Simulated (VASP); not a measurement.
# G0W0 gap of CdS (Greenockite) against strain, part 2 of 5

Wanted: the deformation potential of the gap of CdS (Greenockite), from G0W0. The cell is of the wurtzite type, one of the forms listed for this formula. The start is a cell from a database of measured crystal structures.

VASP 6.6.1, plane waves and PAW; the level of theory is named at each step.

So far. Step 2 (Relaxation): At PBE, with these data sets, the largest force is down to 0.0012 eV/Å.

The database entry behind the starting cell differs from later determinations by our own check (about 0.35 % long), so it need not match the best structure at ambient conditions.

## (3) Ground state

This step: PBE; plane waves and PAW (Cd_GW, S_GW) (VASP 6.6.1).

The orbitals come from a self-consistent PBE run with a tight EDIFF and a narrow smearing. KPOINTS_OPT adds the bands along a path, which shows whether the mesh holds the band edges.

File INCAR:

```
SYSTEM = CdS
PREC = Accurate
ENCUT = 300
EDIFF = 1E-08
NELM = 100
ISMEAR = 0
SIGMA = 0.01
LREAL = .FALSE.
ALGO = Normal
GGA = PE
NBANDS = 24
LORBIT = 11
LWAVE = .TRUE.
LCHARG = .FALSE.
KPAR = 4
```

File POSCAR:

```
CdS
1.0
    4.1500000000      0.0000000000      0.0000000000
   -2.0750000000      3.5940054257      0.0000000000
    0.0000000000      0.0000000000      6.7370000000
Cd S
2 2
Direct
    0.6666666667      0.3333333333      0.4990026893
    0.3333333333      0.6666666667      0.9990026893
    0.6666666667      0.3333333333      0.8759973107
    0.3333333333      0.6666666667      0.3759973107
```

File KPOINTS:

```
Automatic mesh
0
Gamma
3 3 4
0 0 0
```

File KPOINTS_OPT:

```
Line mode
12
Line-mode
Reciprocal
  0.00000000   0.00000000   0.00000000 GAMMA
  0.50000000   0.00000000   0.00000000 M

  0.50000000   0.00000000   0.00000000 M
  0.33333333   0.33333333   0.00000000 K

  0.33333333   0.33333333   0.00000000 K
  0.00000000   0.00000000   0.00000000 GAMMA

  0.00000000   0.00000000   0.00000000 GAMMA
  0.00000000   0.00000000   0.50000000 A

  0.00000000   0.00000000   0.50000000 A
  0.50000000   0.00000000   0.50000000 L

  0.50000000   0.00000000   0.50000000 L
  0.33333333   0.33333333   0.50000000 H

  0.33333333   0.33333333   0.50000000 H
  0.00000000   0.00000000   0.50000000 A

  0.50000000   0.00000000   0.50000000 L
  0.50000000   0.00000000   0.00000000 M

  0.33333333   0.33333333   0.00000000 K
  0.33333333   0.33333333   0.50000000 H
```

Potentials, in the order of the species: Cd_GW and S_GW (PBE family, release 64).

Run with:

```
mpirun -np 8 vasp_std
```

The program printed:

```text
[banner, memory and clock lines left out]
running    8 mpi-ranks, on    1 nodes
 distrk:  each k-point on    2 cores,    4 groups
 distr:  one band on    1 cores,    2 groups

 POSCAR found type information on POSCAR CdS
 POSCAR found :  2 types and       4 ions
 [... a notice as in an earlier step ...]

 LDA part: xc-table for (Slater+PW92), standard interpolation
 POSCAR, INCAR and KPOINTS ok, starting setup
 FFT: planning ... GRIDC
 FFT: planning ... GRID_SOFT
 FFT: planning ... GRID
 WAVECAR not read
 entering main loop
       N       E                     dE             d eps       ncg     rms          rms(c)
DAV:   1     0.179798311410E+03    0.17980E+03   -0.13181E+04   456   0.924E+02
DAV:   2    -0.250597024077E+01   -0.18230E+03   -0.17872E+03   640   0.321E+02
DAV:   3    -0.128113344370E+02   -0.10305E+02   -0.10239E+02   624   0.710E+01
DAV:   4    -0.133375541457E+02   -0.52622E+00   -0.52600E+00   736   0.173E+01
DAV:   5    -0.133557137414E+02   -0.18160E-01   -0.18159E-01   664   0.263E+00    0.101E+01
DAV:   6    -0.122235104469E+02    0.11322E+01   -0.21006E+00   584   0.149E+01    0.808E+00
DAV:   7    -0.121990413325E+02    0.24469E-01   -0.10912E+00   552   0.595E+00    0.272E+00
DAV:   8    -0.121919461045E+02    0.70952E-02   -0.11264E-01   568   0.305E+00    0.598E-01
DAV:   9    -0.121910203457E+02    0.92576E-03   -0.19733E-02   576   0.169E+00    0.835E-02
DAV:  10    -0.121910737252E+02   -0.53380E-04   -0.18768E-03   696   0.478E-01    0.399E-02
DAV:  11    -0.121912223340E+02   -0.14861E-03   -0.33393E-04   600   0.136E-01    0.104E-02
DAV:  12    -0.121912223270E+02    0.70136E-08   -0.58466E-05   712   0.751E-02    0.763E-03
DAV:  13    -0.121912226777E+02   -0.35065E-06   -0.16191E-05   568   0.410E-02    0.195E-03
DAV:  14    -0.121912227966E+02   -0.11894E-06   -0.20178E-06   720   0.904E-03    0.125E-03
DAV:  15    -0.121912227860E+02    0.10545E-07   -0.31406E-07   608   0.421E-03    0.170E-04
DAV:  16    -0.121912227877E+02   -0.16780E-08   -0.28148E-08   544   0.130E-03
   1 F= -.12191223E+02 E0= -.12191223E+02  d E =-.255590E-12
 Start KPOINTS_OPT (optional k-point list driver)
k-point batch [1-9\108]
       N       E                     dE             ncg
DAV:   1     0.697611788551E+03   -0.18410E+04      448
DAV:   2    -0.992343607463E+03   -0.16900E+04      664
DAV:   3    -0.108212007926E+04   -0.89776E+02      608
DAV:   4    -0.108646718386E+04   -0.43471E+01      752
DAV:   5    -0.108661290242E+04   -0.14572E+00      632
DAV:   6    -0.108662788635E+04   -0.14984E-01      800
DAV:   7    -0.108662844787E+04   -0.56152E-03      672
DAV:   8    -0.108662851711E+04   -0.69236E-04      800
DAV:   9    -0.108662851942E+04   -0.23101E-05      680
DAV:  10    -0.108662851963E+04   -0.21272E-06      552
DAV:  11    -0.108662851965E+04   -0.19769E-07      472
DAV:  12    -0.108662851965E+04   -0.19193E-08      440
[...]
k-point batch [100-108\108]
       N       E                     dE             ncg
DAV:   1     0.492061724516E+03   -0.76669E+04      456
DAV:   2    -0.106975608221E+04   -0.15618E+04      576
DAV:   3    -0.116453691775E+04   -0.94781E+02      712
DAV:   4    -0.116767075404E+04   -0.31338E+01      656
DAV:   5    -0.116782985510E+04   -0.15910E+00      728
DAV:   6    -0.116784012295E+04   -0.10268E-01      680
DAV:   7    -0.116784022938E+04   -0.10642E-03      712
DAV:   8    -0.116784023524E+04   -0.58616E-05      688
DAV:   9    -0.116784023549E+04   -0.25467E-06      680
DAV:  10    -0.116784023552E+04   -0.23604E-07      440
DAV:  11    -0.116784023552E+04   -0.16751E-08      416
 writing wavefunctions
```

Run time: 21 s. Hardware: 8 MPI ranks of AMD EPYC 7R43, shared host; peak memory 1.1 GiB; 2.6 min of CPU time.

OUTCAR, selected parts (step 3):

```text
 Found      9 irreducible k-points:

   k-points           NKPTS =      9   k-points in BZ     NKDIM =      9   number of bands    NBANDS=     24

   dimension x,y,z NGX =    24 NGY =   24 NGZ =   40
   dimension x,y,z NGXF=    48 NGYF=   48 NGZF=   80

   ENCUT  =  300.0 eV  22.05 Ry    4.70 a.u.   5.86  5.86  9.51*2*pi/ulx,y,z

   NELECT =      36.0000    total number of electrons

 E-fermi :   2.6142

 k-point     1 :       0.0000    0.0000    0.0000
  band No.  band energies     occupation
    ...
     14       1.8202      2.00000
     15       1.8202      2.00000
     16       2.5225      2.00000
     17       2.5685      2.00000
     18       2.5685      2.00000
     19       3.7381      0.00000
     20       5.3048      0.00000
     21       9.0059      0.00000
     22       9.0059      0.00000
     23       9.3309      0.00000
    ...

 k-point     2 :       0.3333    0.0000    0.0000
  band No.  band energies     occupation
    ...
     14      -0.3662      2.00000
     15       0.0515      2.00000
     16       0.9622      2.00000
     17       1.7573      2.00000
     18       2.0058      2.00000
     19       5.9643      0.00000
     20       6.5334      0.00000
     21       7.9201      0.00000
     22       8.7495      0.00000
     23       9.6276      0.00000
    ...

  Total        1.5110747      1.5110747      1.0323202      0.0000000      0.0000000      0.0000000
  in kB       24.0936808     24.0936808     16.4600681      0.0000000      0.0000000      0.0000000
  external PRESSURE =      21.5491432 kB  Pullay stress =       0.0000000 kB

  energy-cutoff  :      300.00
  volume of cell :      100.48
      direct lattice vectors                 reciprocal lattice vectors
     4.150000000  0.000000000  0.000000000     0.240963855  0.139120547  0.000000000
    -2.075000000  3.594005426  0.000000000     0.000000000  0.278241094  0.000000000
     0.000000000  0.000000000  6.737000000     0.000000000  0.000000000  0.148434021

 POSITION                                       TOTAL-FORCE (eV/Angst)
 -----------------------------------------------------------------------------------
      2.07500      1.19800      3.36178         0.000000      0.000000      0.045550
     -0.00000      2.39600      6.73028        -0.000000     -0.000000      0.045550
      2.07500      1.19800      5.90159        -0.000000      0.000000     -0.045550
     -0.00000      2.39600      2.53309         0.000000     -0.000000     -0.045550
 -----------------------------------------------------------------------------------
    total drift:                               -0.000000     -0.000000      0.000516

  FREE ENERGIE OF THE ION-ELECTRON SYSTEM (eV)
  ---------------------------------------------------
  free  energy   TOTEN  =       -12.1912227877 eV

  energy  without entropy=      -12.1912227877  energy(sigma->0) =      -12.19122279

 total charge
# of ion       s       p       d       f       tot
--------------------------------------------------
    1        0.485   0.415   9.705   0.024  10.628
    2        0.485   0.415   9.705   0.024  10.628
    3        1.310   2.384   0.023   0.000   3.717
    4        1.310   2.384   0.023   0.000   3.717
--------------------------------------------------
tot          3.590   5.597  19.456   0.047  28.690

[... 3 parts as in an earlier step ...]

[... 7 further parts left out ...]
```

Numbers from this step:

- free energy (TOTEN): -12.19 eV
- Fermi energy: 2.614 eV
- pressure: 2.155 GPa
- least gap on mesh and path: 1.170 eV
- least direct gap on mesh and path: 1.170 eV

The highest empty bands on the path are converged less tightly, to about 0.1 eV. Electronic bands along the path, in eV, zero at the valence-band top; v1 is the highest filled band, c1 the lowest empty one:

```tsv
point	v4	v3	v2	v1	c1	c2	c3	c4
Γ	-0.75	-0.05	0.00	0.00	1.17	2.74	6.44	6.44
0.45 of the way	-1.74	-1.27	-0.42	-0.32	2.79	3.90	5.52	6.48
M	-2.61	-1.85	-1.28	-0.75	3.68	3.85	5.10	6.36
0.45 of the way	-2.63	-2.14	-1.40	-1.14	4.20	4.55	4.97	6.39
K	-3.05	-1.82	-1.82	-1.62	4.67	5.05	5.05	7.15
0.45 of the way	-2.51	-1.81	-0.78	-0.71	3.58	4.61	5.58	5.64
Γ	-0.75	-0.05	0.00	0.00	1.17	2.74	6.44	6.44
0.45 of the way	-0.66	-0.66	-0.10	-0.10	1.96	2.80	6.33	6.49
A	-0.39	-0.39	-0.39	-0.39	2.81	2.81	6.14	6.14
0.55 of the way	-1.34	-1.34	-0.95	-0.95	3.78	3.78	5.39	5.39
L	-1.33	-1.33	-1.31	-1.31	3.46	3.46	5.35	5.35
0.45 of the way	-1.87	-1.87	-1.16	-1.16	3.92	3.92	5.62	5.62
H	-2.40	-2.40	-1.10	-1.10	4.36	4.36	6.10	6.10
0.45 of the way	-1.42	-1.42	-1.23	-1.23	4.15	4.15	5.45	5.45
A	-0.39	-0.39	-0.39	-0.39	2.81	2.81	6.14	6.14
jump to L	-1.33	-1.33	-1.31	-1.31	3.46	3.46	5.35	5.35
0.55 of the way	-2.19	-1.73	-1.11	-0.90	3.33	3.89	5.51	5.68
M	-2.61	-1.85	-1.28	-0.75	3.68	3.85	5.10	6.36
jump to K	-3.05	-1.82	-1.82	-1.62	4.67	5.05	5.05	7.15
0.45 of the way	-2.90	-1.83	-1.51	-1.51	4.79	4.79	5.03	6.76
H	-2.40	-2.40	-1.10	-1.10	4.36	4.36	6.10	6.10
```

Of the projections kept (Cd, S), the largest for each band there; the rest of the weight can lie on other orbitals:

```tsv
point	v4	v3	v2	v1	c1	c2	c3	c4
Γ	S 0.75	S 0.78	S 0.77	S 0.77	Cd 0.57	Cd 0.69	Cd 0.76	Cd 0.76
M	S 0.67	S 0.74	S 0.71	S 0.75	Cd 0.56	Cd 0.72	Cd 0.51	S 0.59
K	S 0.71	S 0.70	S 0.70	S 0.70	Cd 0.67	S 0.51	S 0.51	S 0.72
Γ	S 0.75	S 0.78	S 0.77	S 0.77	Cd 0.57	Cd 0.69	Cd 0.76	Cd 0.76
A	S 0.75	S 0.75	S 0.75	S 0.75	Cd 0.55	Cd 0.55	Cd 0.50	Cd 0.50
L	S 0.74	S 0.74	S 0.73	S 0.73	Cd 0.66	Cd 0.66	Cd 0.64	Cd 0.64
```

The cell has a gap of 1.17 eV on mesh and path and a pressure of +2.2 GPa, which holds the misfit of the given cell and coordinates with this functional, and any error of cutoff, mesh and data sets. Spin-orbit coupling is left out, which can shift or reorder these edges.

## (4) Empty bands

ALGO = Exact makes the empty bands from the converged ground state in one step. LOPTICS writes the k-derivatives of the orbitals (WAVEDER), which give the long-wavelength limit of the screening.

File INCAR:

```
SYSTEM = CdS
PREC = Accurate
ENCUT = 300
ISMEAR = 0
SIGMA = 0.01
LREAL = .FALSE.
GGA = PE
NBANDS = 424
ALGO = Exact
NELM = 1
LWAVE = .TRUE.
LCHARG = .FALSE.
LOPTICS = .TRUE.
NEDOS = 1000
CSHIFT = 0.1
```

POSCAR is that of step 3.

KPOINTS is that of step 3.

Run with:

```
mpirun -np 8 vasp_std
```

The program printed:

```text
[banner, memory and clock lines left out]
running    8 mpi-ranks, on    1 nodes
 distrk:  each k-point on    8 cores,    1 groups
 distr:  one band on    1 cores,    8 groups

 POSCAR found type information on POSCAR CdS
 POSCAR found :  2 types and       4 ions
 [... a notice as in an earlier step ...]

 LDA part: xc-table for (Slater+PW92), standard interpolation
 found WAVECAR, reading the header
  number of bands has changed, file:    24 present:   424
  trying to continue reading WAVECAR, but it might fail
 POSCAR, INCAR and KPOINTS ok, starting setup
 FFT: planning ... GRIDC
 FFT: planning ... GRID_SOFT
 FFT: planning ... GRID
 reading WAVECAR
 random initialization beyond band           24
 the WAVECAR file was read successfully
 initial charge from wavefunction
 entering main loop
       N       E                     dE             d eps       ncg     rms          rms(c)
DIA:   1    -0.121912227721E+02   -0.12191E+02    0.00000E+00     0   0.000E+00
   1 F= -.12191223E+02 E0= -.12191223E+02  d E =-.420960E-35
 writing wavefunctions
 optical routines
 imaginary and real dielectric function
 recalculating local potential from charge density
 direction            1
 direction            2
 direction            3
```

It took 10 s on 8 MPI ranks; peak memory 1.2 GiB; 75 s of CPU time.

Parts of OUTCAR (step 4):

```text
 Found      9 irreducible k-points:

   k-points           NKPTS =      9   k-points in BZ     NKDIM =      9   number of bands    NBANDS=    424

   NELECT =      36.0000    total number of electrons

 E-fermi :   2.6542

 k-point     2 :       0.3333    0.0000    0.0000
  band No.  band energies     occupation
    ...
     14      -0.3662      2.00000
     15       0.0515      2.00000
     16       0.9622      2.00000
     17       1.7573      2.00000
     18       2.0058      2.00000
     19       5.9643      0.00000
     20       6.5333      0.00000
     21       7.9201      0.00000
     22       8.7495      0.00000
     23       9.6276      0.00000
    ...

 k-point     3 :       0.3333    0.3333    0.0000
  band No.  band energies     occupation
    ...
     14      -1.0955      2.00000
     15      -0.4850      2.00000
     16       0.7437      2.00000
     17       0.7437      2.00000
     18       0.9476      2.00000
     19       7.2357      0.00000
     20       7.6145      0.00000
     21       7.6145      0.00000
     22       9.7223      0.00000
     23       9.9429      0.00000
    ...

  Total        1.5130904      1.5130904      1.0344070      0.0000000      0.0000000      0.0000000
  in kB       24.1258201     24.1258201     16.4933426      0.0000000      0.0000000      0.0000000
  external PRESSURE =      21.5816609 kB  Pullay stress =       0.0000000 kB

 POSITION                                       TOTAL-FORCE (eV/Angst)
 -----------------------------------------------------------------------------------
      2.07500      1.19800      3.36178         0.000000     -0.000000      0.045551
     -0.00000      2.39600      6.73028        -0.000000      0.000000      0.045551
      2.07500      1.19800      5.90159         0.000000     -0.000000     -0.045551
     -0.00000      2.39600      2.53309        -0.000000      0.000000     -0.045551
 -----------------------------------------------------------------------------------
    total drift:                               -0.000000     -0.000000      0.000553

  FREE ENERGIE OF THE ION-ELECTRON SYSTEM (eV)
  ---------------------------------------------------
  free  energy   TOTEN  =       -12.1912227721 eV

  energy  without entropy=      -12.1912227721  energy(sigma->0) =      -12.19122277

 plasma frequency squared (from intraband transitions) (eV^2)
  --------------------------------------------------------------------------------------
       0.000       0.000       0.000
      -0.000       0.000       0.000
       0.000       0.000       0.000

[... 11 parts as in an earlier step ...]

[... 2 further parts left out ...]
```

The gap is read on the k-mesh alone, so it is an upper bound where the band edges lie off the mesh.

A gap read on the k-mesh alone can miss the band edges.

Numbers from this step:

| Quantity | Value |
| --- | --- |
| gap on the k-mesh | 1.170 eV |
| least direct gap on the k-mesh | 1.170 eV |

WAVECAR now holds 424 bands for 36 electrons. Its independent-particle dielectric tensor has xx, yy, zz = 11.9, 11.9, 9.1 on this mesh, which isn't tested for convergence in mesh or bands and lacks local fields.

(Part 2 of 5 ends here.)

[Lines on the potential files, build, host, timing and source positions are cut from VASP's logs without a mark.]

[Logs are printed without paths, hosts, clocks, repeated set-up lines and the standing remarks that a program may print on its own settings, such as how far it seeks lower states.]

[Hosts, paths, dates, database ids (printed as entryN), source tags and the programs' standing remarks are cut or masked in the printed files.]

[Pressures printed for these runs are not shown converged in the cutoff: they can be off by several GPa and have the wrong sign.]

[In band tables of VASP the shares of atoms and orbitals are scaled to a sum of 1 inside the atoms' spheres.]
